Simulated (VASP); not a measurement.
# MgTl (Cmmm) in VASP: notebook

The runs below take MgTl through single point, with PBEsol.

Program: VASP 6.6.1. These are calculated values, not measurements. Logs are shortened: lines on timing, memory, paths and dates and some standing lists are left out, and cuts for length are marked.

### 1 The cell of the first run

The structure is orthorhombic, space group Cmmm (No. 65). The conventional cell has a = 5.096 Å, b = 5.186 Å, c = 3.635 Å, α = 90.00°, β = 90.00°, γ = 90.00°. Mg (site symmetry mmm) has 8 Tl at 3.13 to 3.17 Å and 6 Mg at 3.63 to 3.64 Å within 4.1 Å. Tl (site symmetry mmm) has 8 Mg at 3.13 to 3.17 Å and 6 Tl at 3.63 to 3.64 Å within 4.1 Å.

### 2 Single point, PBEsol (strain +0.0175 x Voigt [0, 0, 0, 0, 1, 0])

Contents of INCAR:

```
SYSTEM = MgTl
PREC = Accurate ; ENCUT = 520
EDIFF = 1E-6 ; ISMEAR = 0
SIGMA = 0.15 ; LREAL = .FALSE.
LASPH = .TRUE. ; NELM = 60
ALGO = Fast ; ISIF = 2
LWAVE = .FALSE. ; LCHARG = .TRUE.
GGA = PS ; LELF = .TRUE.
LVHAR = .TRUE. ; NBANDS = 14
```

Contents of KPOINTS:

```
regular mesh
0
G
  14 14 14
  0 0 0
```

Contents of POSCAR:

```
MgTl
1.0
    3.6350000000      0.0000000000      0.0318062500
    0.0000000000      3.6350000000      0.0000000000
    0.0318062500      0.0000000000      3.6350000000
Mg Tl
1 1
Direct
    0.0000000000      0.0000000000      0.0000000000
    0.5000000000      0.5000000000      0.5000000000
```

Potentials or basis: VASP PAW PBE potentials, release 64 (Mg, Tl_d).

Command:

```bash
> cat potpaw_PBE.64/Mg/POTCAR potpaw_PBE.64/Tl_d/POTCAR > POTCAR
> mpirun -np 1 vasp_std > vasp.out
```

OUTCAR:

```text
SYSTEM = MgTl
   PREC = Accurate
   ENCUT = 520
   EDIFF = 1E-6
   ISMEAR = 0
   LREAL = .FALSE.
   LASPH = .TRUE.
   NELM = 60
   ISIF = 2
   GGA = PS

 ion  position               nearest neighbor table
   1  0.000  0.000  0.000-   2 3.13   2 3.13   2 3.13   2 3.13   2 3.17   2 3.17   2 3.17   2 3.17

   2  0.500  0.500  0.500-   1 3.13   1 3.13   1 3.13   1 3.13   1 3.17   1 3.17   1 3.17   1 3.17

  LATTYP: Found a base centered orthorhombic cell.
 ALAT       =     5.0956854691
 B/A-ratio  =     1.0176544767
 C/A-ratio  =     0.7133485813

  Lattice vectors:

 A1 = (  -3.6350000000,   0.0000000000,  -0.0318062500)
 A2 = (   0.0318062500,   0.0000000000,   3.6350000000)
 A3 = (   0.0000000000,   3.6350000000,   0.0000000000)

Analysis of symmetry for initial positions (statically):
=====================================================================
 Subroutine PRICEL returns:
 Original cell was already a primitive cell.

 Routine SETGRP: Setting up the symmetry group for a
 base centered orthorhombic supercell.

 Subroutine GETGRP returns: Found  8 space group operations
 (whereof  8 operations were pure point group operations)
 out of a pool of  8 trial point group operations.

The static configuration has the point symmetry D_2h.

Analysis of symmetry for dynamics (positions and initial velocities):
=====================================================================
 Subroutine PRICEL returns:
 Original cell was already a primitive cell.

 Routine SETGRP: Setting up the symmetry group for a
 base centered orthorhombic supercell.

 Subroutine GETGRP returns: Found  8 space group operations
 (whereof  8 operations were pure point group operations)
 out of a pool of  8 trial point group operations.

The dynamic configuration has the point symmetry D_2h.

 Subroutine INISYM returns: Found  8 space group operations
 (whereof  8 operations are pure point group operations),
 and found     1 'primitive' translations

----------------------------------------------------------------------------------------

                                     Primitive cell

  volume of cell :      48.0264

  direct lattice vectors                    reciprocal lattice vectors
     3.635000000  0.000000000  0.031806250     0.275124228  0.000000000 -0.002407337
     0.000000000  3.635000000  0.000000000     0.000000000  0.275103164  0.000000000
     0.031806250  0.000000000  3.635000000    -0.002407337  0.000000000  0.275124228

  length of vectors
     3.635139150  3.635000000  3.635139150     0.275134760  0.275103164  0.275134760

  position of ions in fractional coordinates (direct lattice)
     0.000000000  0.000000000  0.000000000
     0.500000000  0.500000000  0.500000000

  ion indices of the primitive-cell ions
   primitive index   ion index
                 1           1
                 2           2

----------------------------------------------------------------------------------------

 KPOINTS: regular mesh

Automatic generation of k-mesh.
 Grid dimensions read from file:
 generate k-points for:   14   14   14

 Generating k-lattice:

  Cartesian coordinates                     Fractional coordinates (reciprocal lattice)
     0.019651731  0.000000000 -0.000171953     0.071428571  0.000000000 -0.000000000
     0.000000000  0.019650226  0.000000000     0.000000000  0.071428571  0.000000000
    -0.000171953  0.000000000  0.019651731    -0.000000000  0.000000000  0.071428571

  Length of vectors
     0.019652483  0.019650226  0.019652483

  Shift w.r.t. Gamma in fractional coordinates (k-lattice)
     0.000000000  0.000000000  0.000000000

 Subroutine IBZKPT returns following result:
 ===========================================

 Found    456 irreducible k-points:

 Following reciprocal coordinates:
            Coordinates               Weight
  0.000000  0.000000  0.000000      1.000000
  0.071429  0.000000  0.000000      4.000000
  0.142857  0.000000  0.000000      4.000000
  0.214286  0.000000  0.000000      4.000000
  0.285714  0.000000  0.000000      4.000000
  0.357143  0.000000  0.000000      4.000000
[... 16 lines left out ...]
  0.428571  0.142857  0.000000      8.000000
  0.500000  0.142857  0.000000      4.000000
 [... further k-points ...]
   k-points           NKPTS =    456   k-points in BZ     NKDIM =    456   number of bands    NBANDS=     14
   number of dos      NEDOS =    301   number of ions     NIONS =      2
   total plane-waves  NPLWV =  21952
   dimension x,y,z NGX =    28 NGY =   28 NGZ =   28
   dimension x,y,z NGXF=    56 NGYF=   56 NGZF=   56
   ions per type =               1   1
   NGX,Y,Z   is equivalent  to a cutoff of  12.81, 12.81, 12.81 a.u.
   NGXF,Y,Z  is equivalent  to a cutoff of  25.61, 25.61, 25.61 a.u.
 SYSTEM =  MgTl
   PREC   = accura    normal or accurate (medium, high low for compatibility)
   ISTART =      0    job   : 0-new  1-cont  2-samecut
   ICHARG =      2    charge: 1-file 2-atom 10-const
   ISPIN  =      1    spin polarized calculation?
   LNONCOLLINEAR =      F non collinear calculations
   LSORBIT =      F    spin-orbit coupling
   LASPH  =      T    aspherical Exc in radial PAW
   ENCUT  =  520.0 eV  38.22 Ry    6.18 a.u.   6.76  6.76  6.76*2*pi/ulx,y,z
   NELM   =     60;   NELMIN=  2; NELMDL= -5     # of ELM steps
   EDIFF  = 0.1E-05   stopping-criterion for ELM
   LREAL  =      F    real-space projection
   EDIFFG = 0.1E-04   stopping-criterion for IOM
   NSW    =      0    number of steps for IOM
   IBRION =     -1    ionic relax: 0-MD 1-quasi-New 2-CG
   NFREE  =      0    steps in history (QN), initial steepest desc. (CG)
   ISIF   =      2    stress and relaxation
   ISYM   =      2    0-nonsym 1-usesym 2-fastsym
   POTIM  = 0.5000    time-step for ionic-motion
   TEBEG  =    0.0;   TEEND  =   0.0 temperature during run
   PSTRESS=    0.0 pullay stress
   NELECT =      15.0000    total number of electrons
   NUPDOWN=      -1.0000    fix difference up-down
   EMIN   =  10.00;   EMAX   =-10.00  energy-range for DOS
   EFERMI =   0.00;   METHOD = LEGACY
   ISMEAR =     0;   SIGMA  =   0.15  broadening in eV -4-tet -1-fermi 0-gaus
   EFERMI_NEDOS =   21; number of points for ismear=-14 and -15
   IALGO  =     68    algorithm
   IMIX   =      4    mixing-type and parameters
     AMIX     =   0.40;   BMIX     =  1.00
     AMIX_MAG =   1.60;   BMIX_MAG =  1.00
  volume/ion in A,a.u.               =      24.01       162.05
  Fermi-wavevector in a.u.,A,eV,Ry     =   1.110739  2.098992 16.786059  1.233741
  Thomas-Fermi vector in A             =   2.247294
   LORBIT       =      0    0 simple, 1 ext, 2 COOP (PROOUT), +10 PAW based schemes
   GGA     = PS    functional components
   LHFCALC =     F    Hartree Fock is set to
   AEXX    =    0.0000 exact exchange contribution
   IVDW    =     0    specifies the selected vdW correction
   LEPSILON=     F    determine dielectric tensor
   LRPA    =     F    only Hartree local field effects (RPA)
 non-spin polarized calculation
 RMM-DIIS sequential band-by-band and
 Gauss-broadening in eV      SIGMA  =   0.15
  energy-cutoff  :      520.00
  volume of cell :       48.03
 maximum number of plane-waves:      1328
   NGX = 13   NGY = 13   NGZ = 13

 number of electron      14.9999994 magnetization

 Free energy of the ion-electron system (eV)
  ---------------------------------------------------
  ext. energy  EPLUGINS =         0.00000000
  ---------------------------------------------------
  free energy    TOTEN  =        -4.53007792 eV

  energy without entropy =       -4.52128371  energy(sigma->0) =       -4.52568081

 E-fermi :   5.4766     XC(G=0):  -9.8431

 val. band max:        5.4685993946   @ k =   0.2857   0.2143   0.1429
 cond. band min:       5.4770985802   @ k =   0.4286   0.2857   0.2143
 fundamental gap:      0.0084991856
 Fermi energy:         5.4766362020

 k-point     1 :       0.0000    0.0000    0.0000
  band No.  band energies     occupation
      1      -6.2809      2.00000
      2      -6.2805      2.00000
      3      -5.9335      2.00000
      4      -5.9277      2.00000
      5      -5.9216      2.00000
      6      -4.1380      2.00000
      7       7.8312      0.00000
      8       7.8872      0.00000
      9       7.9488      0.00000
     10       8.8923      0.00000
     11      10.7339      0.00000
     12      10.7358      0.00000
     13      18.8218      0.00000
     14      19.1007      0.00000

 k-point     2 :       0.0714    0.0000    0.0000
  band No.  band energies     occupation
      1      -6.2791      2.00000
      2      -6.2659      2.00000
      3      -5.9374      2.00000
      4      -5.9342      2.00000
      5      -5.9236      2.00000
      6      -4.0786      2.00000
      7       6.9457      0.00000
      8       7.9553      0.00000
      9       7.9607      0.00000
     10       9.3473      0.00000
     11      10.7613      0.00000
     12      11.3575      0.00000
     13      18.0172      0.00000
     14      18.1856      0.00000

 k-point     3 :       0.1429    0.0000    0.0000
  band No.  band energies     occupation
      1      -6.2743      2.00000
      2      -6.2260      2.00000
      3      -5.9537      2.00000
      4      -5.9526      2.00000
      5      -5.9238      2.00000
      6      -3.8994      2.00000
      7       5.5706      0.37548
      8       8.1564      0.00000
      9       8.1590      0.00000
     10       9.6763      0.00000
     11      10.8406      0.00000
     12      12.8133      0.00000
     13      16.8083      0.00000
     14      16.9277      0.00000

 k-point     4 :       0.2143    0.0000    0.0000
  band No.  band energies     occupation
      1      -6.2674      2.00000
      2      -6.1709      2.00000
      3      -5.9794      2.00000
      4      -5.9788      2.00000
      5      -5.9215      2.00000
      6      -3.5995      2.00000
      7       4.2161      2.00000
      8       8.4808      0.00000
      9       8.4809      0.00000
     10       9.9649      0.00000
     11      10.9677      0.00000
     12      14.5546      0.00000
     13      15.6368      0.00000
     14      15.7298      0.00000

 k-point     5 :       0.2857    0.0000    0.0000
  band No.  band energies     occupation
      1      -6.2597      2.00000
      2      -6.1131      2.00000
      3      -6.0081      2.00000
      4      -6.0076      2.00000
      5      -5.9186      2.00000
      6      -3.1848      2.00000
      7       2.9553      2.00000
      8       8.9065      0.00000
      9       8.9104      0.00000
     10      10.3110      0.00000
     11      11.1313      0.00000
[... 276 lines left out ...]
 k-point    22 :       0.3571    0.1429    0.0000
  band No.  band energies     occupation
      1      -6.2158      2.00000
      2      -6.0764      2.00000
      3      -6.0325      2.00000
      4      -6.0229      2.00000
      5      -5.9402      2.00000
      6      -2.4590      2.00000
      7       2.0977      2.00000
      8       7.0715      0.00000
      9       9.6843      0.00000
     10      10.5861      0.00000
     11      11.8313      0.00000
     12      13.3764      0.00000
     13      13.8331      0.00000
     14      15.3212      0.00000

 k-point    23 :       0.4286    0.1429    0.0000
  band No.  band energies     occupation
      1      -6.2107      2.00000
      2      -6.0967      2.00000
      3      -6.0481      2.00000
      4      -5.9899      2.00000
      5      -5.9381      2.00000
      6      -1.9623      2.00000
      7       1.2292      2.00000
      8       7.5660      0.00000
      9       9.9603      0.00000
     10      10.1845      0.00000
     11      12.1043      0.00000
     12      12.8880      0.00000
     13      13.2722      0.00000
     14      15.2664      0.00000

 k-point    24 :       0.5000    0.1429    0.0000
  band No.  band energies     occupation
      1      -6.2088      2.00000
      2      -6.1039      2.00000
      3      -6.0542      2.00000
      4      -5.9776      2.00000
      5      -5.9374      2.00000
      6      -1.7149      2.00000
      7       0.8572      2.00000
      8       7.8283      0.00000
      9       9.6354      0.00000
     10      10.4182      0.00000
     11      12.4417      0.00000
     12      12.5438      0.00000
     13      12.9303      0.00000
     14      15.4084      0.00000

 [... further k-points ...]

------------------------ aborting loop because EDIFF is reached ----------------------------------------

  FORCE on cell =-STRESS in cart. coord.  units (eV):
  Direction    XX          YY          ZZ          XY          YZ          ZX
  --------------------------------------------------------------------------------------
  -------------------------------------------------------------------------------------
  Total       -0.2248989     -0.2323457     -0.2248989      0.0000000      0.0000000     -0.0362968
  in kB       -7.5027068     -7.7511330     -7.5027068      0.0000000      0.0000000     -1.2108735
  external PRESSURE =      -7.5855156 kB  Pullay stress =       0.0000000 kB

 VOLUME and BASIS-vectors are now :
 -----------------------------------------------------------------------------
  energy-cutoff  :      520.00
  volume of cell :       48.03
      direct lattice vectors                 reciprocal lattice vectors
     3.635000000  0.000000000  0.031806250     0.275124228  0.000000000 -0.002407337
     0.000000000  3.635000000  0.000000000     0.000000000  0.275103164  0.000000000
     0.031806250  0.000000000  3.635000000    -0.002407337  0.000000000  0.275124228

 POSITION                                       TOTAL-FORCE (eV/Angst)
 -----------------------------------------------------------------------------------
      0.00000      0.00000      0.00000        -0.000000      0.000000      0.000000
      1.83340      1.81750      1.83340         0.000000      0.000000      0.000000
 -----------------------------------------------------------------------------------
    total drift:                                0.000000      0.000000      0.000000

  FREE ENERGIE OF THE ION-ELECTRON SYSTEM (eV)
  ---------------------------------------------------
  free  energy   TOTEN  =        -4.5300779197 eV

  energy  without entropy=       -4.5212837102  energy(sigma->0) =       -4.52568081
```

It took 2.1 min on 1 thread of Intel Xeon Platinum 8488C (Sapphire Rapids), shared host; peak memory 0.44 GiB.

What came out:

```
Free energy            : -4.5301 eV
Pressure               : -0.8 GPa
Band gap on the k mesh : zero (an odd number of electrons rules out a gap without spin polarisation)
```

Stress tensor (GPa, compression positive):
```
-0.75  0.00 -0.12
 0.00 -0.78  0.00
-0.12  0.00 -0.75
```

Caveat: the cell differs from its parent crystal (strain +0.0175 x Voigt [0, 0, 0, 0, 1, 0]); the PAW data sets were made with another functional, which shifts forces and pressure a little; spin-orbit coupling is left out, which moves the levels of the heavy elements.

### 3 Single point, PBEsol (strain +0.0125 x Voigt [0, 0, 0, 0, 1, 0])

Contents of INCAR:

```
SYSTEM = MgTl
PREC = Accurate
ENCUT = 520
EDIFF = 1E-6
ISMEAR = 0
SIGMA = 0.15
LREAL = .False.
LASPH = .True.
NELM = 60
ALGO = Fast
ISIF = 2
LWAVE = .False.
LCHARG = .False.
GGA = PS
NBANDS = 14
```

Contents of KPOINTS:

```
Automatic mesh
0
Gamma
  14 14 14
  0 0 0
```

Contents of POSCAR:

```
MgTl
1.0
    3.6350000000      0.0000000000      0.0227187500
    0.0000000000      3.6350000000      0.0000000000
    0.0227187500      0.0000000000      3.6350000000
Mg Tl
1 1
Direct
    0.0000000000      0.0000000000      0.0000000000
    0.5000000000      0.5000000000      0.5000000000
```

Potentials or basis: VASP PAW PBE potentials, release 64 (Mg, Tl_d).

Command:

```bash
> cat potpaw_PBE.64/Mg/POTCAR potpaw_PBE.64/Tl_d/POTCAR > POTCAR
> mpirun -np 1 vasp_std > vasp.out
```

It took 2 min on 1 thread of Intel Xeon Platinum 8488C (Sapphire Rapids), shared host; peak memory 0.43 GiB.

The run converged. Its results:

```
Free energy            : -4.5302 eV
Pressure               : -0.8 GPa
Band gap on the k mesh : zero (an odd number of electrons rules out a gap without spin polarisation)
```

Stress tensor (GPa, compression positive):
```
-0.76  0.00 -0.09
 0.00 -0.77  0.00
-0.09  0.00 -0.76
```

Levels at points of the mesh, in eV from the Fermi level:
| k point | band 5 | band 6 | band 7 | band 8 | band 9 | band 10 | band 11 | band 12 |
| --- | --- | --- | --- | --- | --- | --- | --- | --- |
| (0.00, 0.00, 0.00) | -11.40 | -9.62 | 2.37 | 2.41 | 2.45 | 3.41 | 5.26 | 5.26 |
| (0.50, 0.00, 0.00) | -11.39 | -7.40 | -4.90 | 4.63 | 4.64 | 5.93 | 6.03 | 7.08 |
| (0.00, 0.50, 0.00) | -11.39 | -7.40 | -4.90 | 4.60 | 4.69 | 5.94 | 6.03 | 7.07 |
| (0.50, 0.50, 0.00) | -11.21 | -5.50 | -2.60 | -2.60 | -0.26 | 7.19 | 8.13 | 8.71 |
| (0.50, 0.00, 0.50) | -11.21 | -5.50 | -2.64 | -2.55 | -0.26 | 7.19 | 8.17 | 8.64 |
| (0.50, 0.50, 0.50) | -11.20 | -3.69 | -0.34 | -0.30 | -0.25 | 2.00 | 2.06 | 2.12 |

Caveat: the cell differs from its parent crystal (strain +0.0125 x Voigt [0, 0, 0, 0, 1, 0]); the PAW data sets were made with another functional, which shifts forces and pressure a little; spin-orbit coupling is left out, which moves the levels of the heavy elements.
